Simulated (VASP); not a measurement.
# EuNiGe2 (Cmcm) in VASP: single point with PBEsol

Aim: the single point of EuNiGe2 with PBEsol.

Program: VASP 6.6.1. These are calculated values, not measurements. Logs are shortened: lines on timing, memory, paths and dates and some standing lists are left out, and cuts for length are marked.

**1. The cell of the first run**

It takes space group Cmcm (No. 63, orthorhombic). The conventional cell has a = 4.206 Å, b = 16.649 Å, c = 4.141 Å, α = 90.00°, β = 90.00°, γ = 90.00°. Eu (site symmetry m2m) has 10 Ge at 3.14 to 3.29 Å and 5 Ni at 3.19 to 3.50 Å and 6 Eu at 4.14 to 4.21 Å within 4.3 Å. Within 3.0 Å of Ge (site symmetry m2m) lie 1 Ni at 2.30 Å and 2 Ge at 2.52 Å. Within 3.2 Å of Ge (site symmetry m2m) lie 4 Ni at 2.36 to 2.39 Å and 4 Ge at 2.95 Å and 4 Eu at 3.14 to 3.16 Å. Within 3.0 Å of Ni (site symmetry m2m) lie 5 Ge at 2.30 to 2.39 Å.

**2. Single point, PBEsol, collinear spin, ferromagnetic start**

INCAR

```
SYSTEM = EuNiGe2
PREC     = Accurate       ! precision mode
ENCUT    = 520            ! plane-wave cutoff, eV
EDIFF    = 1E-6           ! SCF threshold, eV
ISMEAR   = 0              ! smearing method
SIGMA    = 0.05           ! smearing width, eV
LREAL    = Auto         
LASPH    = .True.         ! aspherical terms in the spheres
NELM     = 150            ! most SCF steps
ALGO     = Normal         ! electronic algorithm
ISIF     = 2              ! what is computed and relaxed
LWAVE    = .False.        ! write WAVECAR
LCHARG   = .False.        ! write CHGCAR
ISPIN    = 2              ! spin polarisation
MAGMOM   = 7.27 7.27 7.27 7.27 0 0 0 0 0 0 0 0 0 0 0 0 ! initial moments
LORBIT   = 11             ! projections on sites
LMAXMIX  = 6              ! l up to which the mixer works
GGA      = PS             ! functional
NBANDS   = 128            ! bands
KPAR     = 4
```

KPOINTS

```
Automatic mesh
0
Gamma
  4 4 3
  0.5 0.5 0
```

POSCAR

```
EuNiGe2
1.0
   -4.2062765756      0.0000000000      4.1405023116
   -4.2062765756      0.0000000000     -4.1405023116
   -2.1031382878     -8.3245662310      0.0000000000
Eu Ge Ni
4 8 4
Direct
    0.4291586111      0.6791586111      0.7833655558
    0.9291586111      0.1791586111      0.7833655558
    0.5708413889      0.3208413889      0.2166344442
    0.0708413889      0.8208413889      0.2166344442
    0.6033138052      0.8533138052      0.0867447792
    0.1033138052      0.3533138052      0.0867447792
    0.3966861948      0.1466861948      0.9132552208
    0.8966861948      0.6466861948      0.9132552208
    0.7499769275      0.9999769275      0.5000922899
    0.2499769275      0.4999769275      0.5000922899
    0.2500230725      0.0000230725      0.4999077101
    0.7500230725      0.5000230725      0.4999077101
    0.5342806105      0.7842806105      0.3628775579
    0.0342806105      0.2842806105      0.3628775579
    0.4657193895      0.2157193895      0.6371224421
    0.9657193895      0.7157193895      0.6371224421
```

Potentials or basis: VASP PAW PBE potentials, release 64 (Eu, Ge_d, Ni).

Launch:

```
cat potpaw_PBE.64/Eu/POTCAR potpaw_PBE.64/Ge_d/POTCAR potpaw_PBE.64/Ni/POTCAR > POTCAR
mpirun -np 4 vasp_std > vasp.out
```

OUTCAR:

```text
SYSTEM = EuNiGe2
   PREC = Accurate
   ENCUT = 520
   EDIFF = 1E-6
   ISMEAR = 0
   LREAL = Auto
   LASPH = .True.
   NELM = 150
   ISIF = 2
   ISPIN = 2
   LORBIT = 11
   GGA = PS

 ion  position               nearest neighbor table
   1  0.429  0.679  0.783-  11 3.14  12 3.14   7 3.14   8 3.14   7 3.14   8 3.14   9 3.16  10 3.16
                            16 3.19  15 3.19  15 3.19  16 3.19
   2  0.929  0.179  0.783-  11 3.14  12 3.14   7 3.14   8 3.14   8 3.14   7 3.14  10 3.16   9 3.16
                            15 3.19  16 3.19  15 3.19  16 3.19
   3  0.571  0.321  0.217-   9 3.14  10 3.14   5 3.14   6 3.14   6 3.14   5 3.14  11 3.16  12 3.16
                            13 3.19  14 3.19  13 3.19  14 3.19
   4  0.071  0.821  0.217-   9 3.14  10 3.14   5 3.14   6 3.14   5 3.14   6 3.14  12 3.16  11 3.16
                            14 3.19  13 3.19  13 3.19  14 3.19
   5  0.603  0.853  0.087-  13 2.30   8 2.52   7 2.52   4 3.14   3 3.14   3 3.14   4 3.14
   6  0.103  0.353  0.087-  14 2.30   8 2.52   7 2.52   4 3.14   3 3.14   4 3.14   3 3.14
   7  0.397  0.147  0.913-  15 2.30   6 2.52   5 2.52   2 3.14   1 3.14   1 3.14   2 3.14
   8  0.897  0.647  0.913-  16 2.30   6 2.52   5 2.52   2 3.14   1 3.14   2 3.14   1 3.14
   9  0.750  1.000  0.500-  15 2.36  16 2.36  14 2.39  13 2.39   3 3.14   4 3.14   1 3.16   2 3.16
[... 7 lines left out ...]
  13  0.534  0.784  0.363-   5 2.30  11 2.36  12 2.36  10 2.39   9 2.39   3 3.19   4 3.19   4 3.19
                             3 3.19
  14  0.034  0.284  0.363-   6 2.30  11 2.36  12 2.36   9 2.39  10 2.39   4 3.19   3 3.19   4 3.19
                             3 3.19
  15  0.466  0.216  0.637-   7 2.30   9 2.36  10 2.36  12 2.39  11 2.39   1 3.19   2 3.19   2 3.19
                             1 3.19
  16  0.966  0.716  0.637-   8 2.30   9 2.36  10 2.36  11 2.39  12 2.39   2 3.19   1 3.19   2 3.19
                             1 3.19

  LATTYP: Found a base centered monoclinic cell.
 ALAT       =     8.4125531512
 B/A-ratio  =     0.9843628295
 C/A-ratio  =     1.0206328352
 COS(beta)  =    -0.2449460681

  Lattice vectors:

 A1 = (   4.2062765756,   0.0000000000,  -4.1405023116)
 A2 = (   4.2062765756,   0.0000000000,   4.1405023116)
 A3 = (  -2.1031382878,  -8.3245662310,   0.0000000000)

Analysis of symmetry for initial positions (statically):
=====================================================================
 Subroutine PRICEL returns following result:

  LATTYP: Found a base centered orthorhombic cell.
 ALAT       =     4.2062765756
 B/A-ratio  =     3.9581639873
 C/A-ratio  =     0.9843628295
[... 12 lines left out ...]
 Subroutine GETGRP returns: Found  4 space group operations
 (whereof  2 operations were pure point group operations)
 out of a pool of  4 trial point group operations.

The static configuration has the point symmetry S_2 .
 The point group associated with its full space group is C_2h.

Analysis of symmetry for dynamics (positions and initial velocities):
=====================================================================
 Subroutine PRICEL returns following result:

  LATTYP: Found a base centered orthorhombic cell.
 ALAT       =     4.2062765756
 B/A-ratio  =     3.9581639873
 C/A-ratio  =     0.9843628295
[... 12 lines left out ...]
 Subroutine GETGRP returns: Found  4 space group operations
 (whereof  2 operations were pure point group operations)
 out of a pool of  4 trial point group operations.

The dynamic configuration has the point symmetry S_2 .
 The point group associated with its full space group is C_2h.

Analysis of structural, dynamic, and magnetic symmetry:
=====================================================================
 Subroutine PRICEL returns following result:

  LATTYP: Found a base centered orthorhombic cell.
 ALAT       =     4.2062765756
 B/A-ratio  =     3.9581639873
 C/A-ratio  =     0.9843628295
[... 12 lines left out ...]
 Subroutine GETGRP returns: Found  4 space group operations
 (whereof  2 operations were pure point group operations)
 out of a pool of  4 trial point group operations.

The overall configuration has the point symmetry S_2 .
 The point group associated with its full space group is C_2h.

 Subroutine INISYM returns: Found  4 space group operations
 (whereof  2 operations are pure point group operations),
 and found     2 'primitive' translations

----------------------------------------------------------------------------------------
[... 88 lines left out ...]
   ISTART =      0    job   : 0-new  1-cont  2-samecut
   ICHARG =      2    charge: 1-file 2-atom 10-const
   ISPIN  =      2    spin polarized calculation?
   LNONCOLLINEAR =      F non collinear calculations
   LSORBIT =      F    spin-orbit coupling
   LASPH  =      T    aspherical Exc in radial PAW
   ENCUT  =  520.0 eV  38.22 Ry    6.18 a.u.  10.97 10.97 15.96*2*pi/ulx,y,z
   NELM   =    150;   NELMIN=  2; NELMDL= -5     # of ELM steps
   EDIFF  = 0.1E-05   stopping-criterion for ELM
   LREAL  =      T    real-space projection
   EDIFFG = 0.1E-04   stopping-criterion for IOM
   NSW    =      0    number of steps for IOM
   IBRION =     -1    ionic relax: 0-MD 1-quasi-New 2-CG
   NFREE  =      0    steps in history (QN), initial steepest desc. (CG)
   ISIF   =      2    stress and relaxation
   ISYM   =      2    0-nonsym 1-usesym 2-fastsym
   POTIM  = 0.5000    time-step for ionic-motion
   TEBEG  =    0.0;   TEEND  =   0.0 temperature during run
   PSTRESS=    0.0 pullay stress
   NELECT =     220.0000    total number of electrons
   NUPDOWN=      -1.0000    fix difference up-down
   EMIN   =  10.00;   EMAX   =-10.00  energy-range for DOS
   EFERMI =   0.00;   METHOD = LEGACY
   ISMEAR =     0;   SIGMA  =   0.05  broadening in eV -4-tet -1-fermi 0-gaus
   EFERMI_NEDOS =   21; number of points for ismear=-14 and -15
   IALGO  =     38    algorithm
   IMIX   =      4    mixing-type and parameters
     AMIX     =   0.40;   BMIX     =  1.00
     AMIX_MAG =   1.60;   BMIX_MAG =  1.00
  volume/ion in A,a.u.               =      18.12       122.30
  Fermi-wavevector in a.u.,A,eV,Ry     =   1.493144  2.821632 30.333886  2.229478
  Thomas-Fermi vector in A             =   2.605582
   LORBIT       =     11    0 simple, 1 ext, 2 COOP (PROOUT), +10 PAW based schemes
   GGA     = PS    functional components
   LHFCALC =     F    Hartree Fock is set to
   AEXX    =    0.0000 exact exchange contribution
   IVDW    =     0    specifies the selected vdW correction
   LEPSILON=     F    determine dielectric tensor
   LRPA    =     F    only Hartree local field effects (RPA)
 spin polarized calculation
 Gauss-broadening in eV      SIGMA  =   0.05
  energy-cutoff  :      520.00
  volume of cell :      289.96
 maximum number of plane-waves:      7835
 NGX is ok and might be reduce to    48
   NGX = 21   NGY = 21   NGZ = 31

 number of electron     220.0000139 magnetization      26.8942106

 Free energy of the ion-electron system (eV)
  ---------------------------------------------------
  ext. energy  EPLUGINS =         0.00000000
  ---------------------------------------------------
  free energy    TOTEN  =      -122.26775439 eV

  energy without entropy =     -122.25061346  energy(sigma->0) =     -122.25918392

 E-fermi :   6.0629     XC(G=0): -11.7059

 val. band max:        6.0554174193   @ k =  -0.3750   0.3750   0.3333
 cond. band min:       6.0723806509   @ k =  -0.3750   0.1250   0.3333
 fundamental gap:      0.0169632316
 Fermi energy:         6.0629284261

 spin component 1

 k-point     1 :       0.1250    0.1250    0.0000
  band No.  band energies     occupation
      1     -34.9435      1.00000
      2     -34.9383      1.00000
      3     -34.9326      1.00000
      4     -34.9326      1.00000
      5     -18.2479      1.00000
      6     -18.2357      1.00000
[... 1989 lines left out ...]
    121       5.8963      1.00000
    122       5.8963      1.00000
 Fermi energy:         6.0629284261

 spin component 2

 k-point     1 :       0.1250    0.1250    0.0000
  band No.  band energies     occupation
      1     -31.9765      1.00000
      2     -31.9693      1.00000
      3     -31.9614      1.00000
      4     -31.9614      1.00000
      5     -18.2515      1.00000
      6     -18.2383      1.00000
[... 1989 lines left out ...]
    121      10.3912      0.00000
    122      10.3912      0.00000
 [bands above 122 left out]

------------------------ aborting loop because EDIFF is reached ----------------------------------------

  FORCE on cell =-STRESS in cart. coord.  units (eV):
  Direction    XX          YY          ZZ          XY          YZ          ZX
  --------------------------------------------------------------------------------------
  -------------------------------------------------------------------------------------
  Total       -0.5429090      0.0069327      0.0067665      0.1010010      0.0000000      0.0000000
  in kB       -2.9998198      0.0383065      0.0373882      0.5580763      0.0000000      0.0000000
  external PRESSURE =      -0.9747084 kB  Pullay stress =       0.0000000 kB

 VOLUME and BASIS-vectors are now :
 -----------------------------------------------------------------------------
  energy-cutoff  :      520.00
  volume of cell :      289.96
      direct lattice vectors                 reciprocal lattice vectors
    -4.206276576  0.000000000  4.140502312    -0.118869977  0.030031595  0.120758295
    -4.206276576  0.000000000 -4.140502312    -0.118869977  0.030031595 -0.120758295
    -2.103138288 -8.324566231  0.000000000     0.000000000 -0.120126379  0.000000000

 POSITION                                       TOTAL-FORCE (eV/Angst)
 -----------------------------------------------------------------------------------
     -6.30941     -6.52118     -1.03513        -0.006091     -0.004948      0.000000
     -6.30941     -6.52118      3.10538        -0.006091     -0.004948      0.000000
     -4.20628     -1.80339      1.03513         0.006091      0.004948      0.000000
     -4.20628     -1.80339     -3.10538         0.006091      0.004948      0.000000
     -6.30941     -0.72211     -1.03513         0.000162     -0.004548      0.000000
     -2.10314     -0.72211     -1.03513         0.000162     -0.004548      0.000000
[... 8 lines left out ...]
     -4.20628     -5.30377      1.03513         0.007668      0.007995      0.000000
     -8.41255     -5.30377      1.03513         0.007668      0.007995      0.000000
 -----------------------------------------------------------------------------------
    total drift:                                0.000000     -0.000000      0.000000

  FREE ENERGIE OF THE ION-ELECTRON SYSTEM (eV)
  ---------------------------------------------------
  free  energy   TOTEN  =      -122.2677543856 eV

  energy  without entropy=     -122.2506134555  energy(sigma->0) =     -122.25918392

 total charge

# of ion       s       p       d       f       tot
--------------------------------------------------
    1        2.031   5.710   0.457   6.499  14.698
    2        2.031   5.710   0.457   6.499  14.698
    3        2.031   5.710   0.457   6.499  14.698
    4        2.031   5.710   0.457   6.499  14.698
    5        1.140   1.249  10.027   0.000  12.416
    6        1.140   1.249  10.027   0.000  12.416
[... 8 lines left out ...]
   15        0.511   0.553   8.434   0.000   9.497
   16        0.511   0.553   8.434   0.000   9.497
--------------------------------------------------
tot         19.213  35.044 115.949  25.996 196.202

 magnetization (x)

# of ion       s       p       d       f       tot
--------------------------------------------------
    1       -0.010  -0.096   0.080   6.457   6.431
    2       -0.010  -0.096   0.080   6.457   6.431
    3       -0.010  -0.096   0.080   6.457   6.431
    4       -0.010  -0.096   0.080   6.457   6.431
    5       -0.009  -0.014   0.004   0.000  -0.019
    6       -0.009  -0.014   0.004   0.000  -0.019
[... 8 lines left out ...]
   15       -0.007  -0.003   0.005   0.000  -0.004
   16       -0.007  -0.003   0.005   0.000  -0.004
--------------------------------------------------
tot         -0.131  -0.495   0.369  25.829  25.571
```

Run time: 50 min. Hardware: 4 MPI ranks of AMD EPYC 7R32 (Zen 2), shared host; peak memory 1 GiB.

What came out:

```yaml
Free_energy: -122.2678 eV
Pressure: -0.1 GPa
Largest_force: 0.022 eV/Å
Net_moment: 26.89 μB per cell
Site_moments: Eu +6.43; Ge -0.02, -0.01 (each value once); Ni -0.00 μB
Valence_electrons_inside_the_program's_atomic_spheres: Eu 14.70; Ge 12.42, 12.44 (each value once); Ni 9.50
```

Forces in eV/Å, atoms in the order of the input:
```
Eu  -0.006 -0.005  0.000
Eu  -0.006 -0.005  0.000
Eu   0.006  0.005  0.000
Eu   0.006  0.005  0.000
Ge   0.000 -0.005  0.000
Ge   0.000 -0.005  0.000
Ge   0.000  0.005  0.000
Ge   0.000  0.005  0.000
Ge   0.001 -0.022  0.000
Ge   0.001 -0.022  0.000
Ge  -0.001  0.022  0.000
Ge  -0.001  0.022  0.000
Ni  -0.008 -0.008  0.000
Ni  -0.008 -0.008  0.000
Ni   0.008  0.008  0.000
Ni   0.008  0.008  0.000
```

Stress tensor (GPa, compression positive):
```
-0.30  0.06  0.00
 0.06  0.00  0.00
 0.00  0.00  0.00
```

Caveat: the PAW data sets were made with another functional, which shifts forces and pressure a little; spin-orbit coupling is left out, which moves the levels of the heavy elements; semilocal functionals describe open f shells poorly, which spoils levels, moments and volumes. The state reached can hang on the start; a lower one may exist.
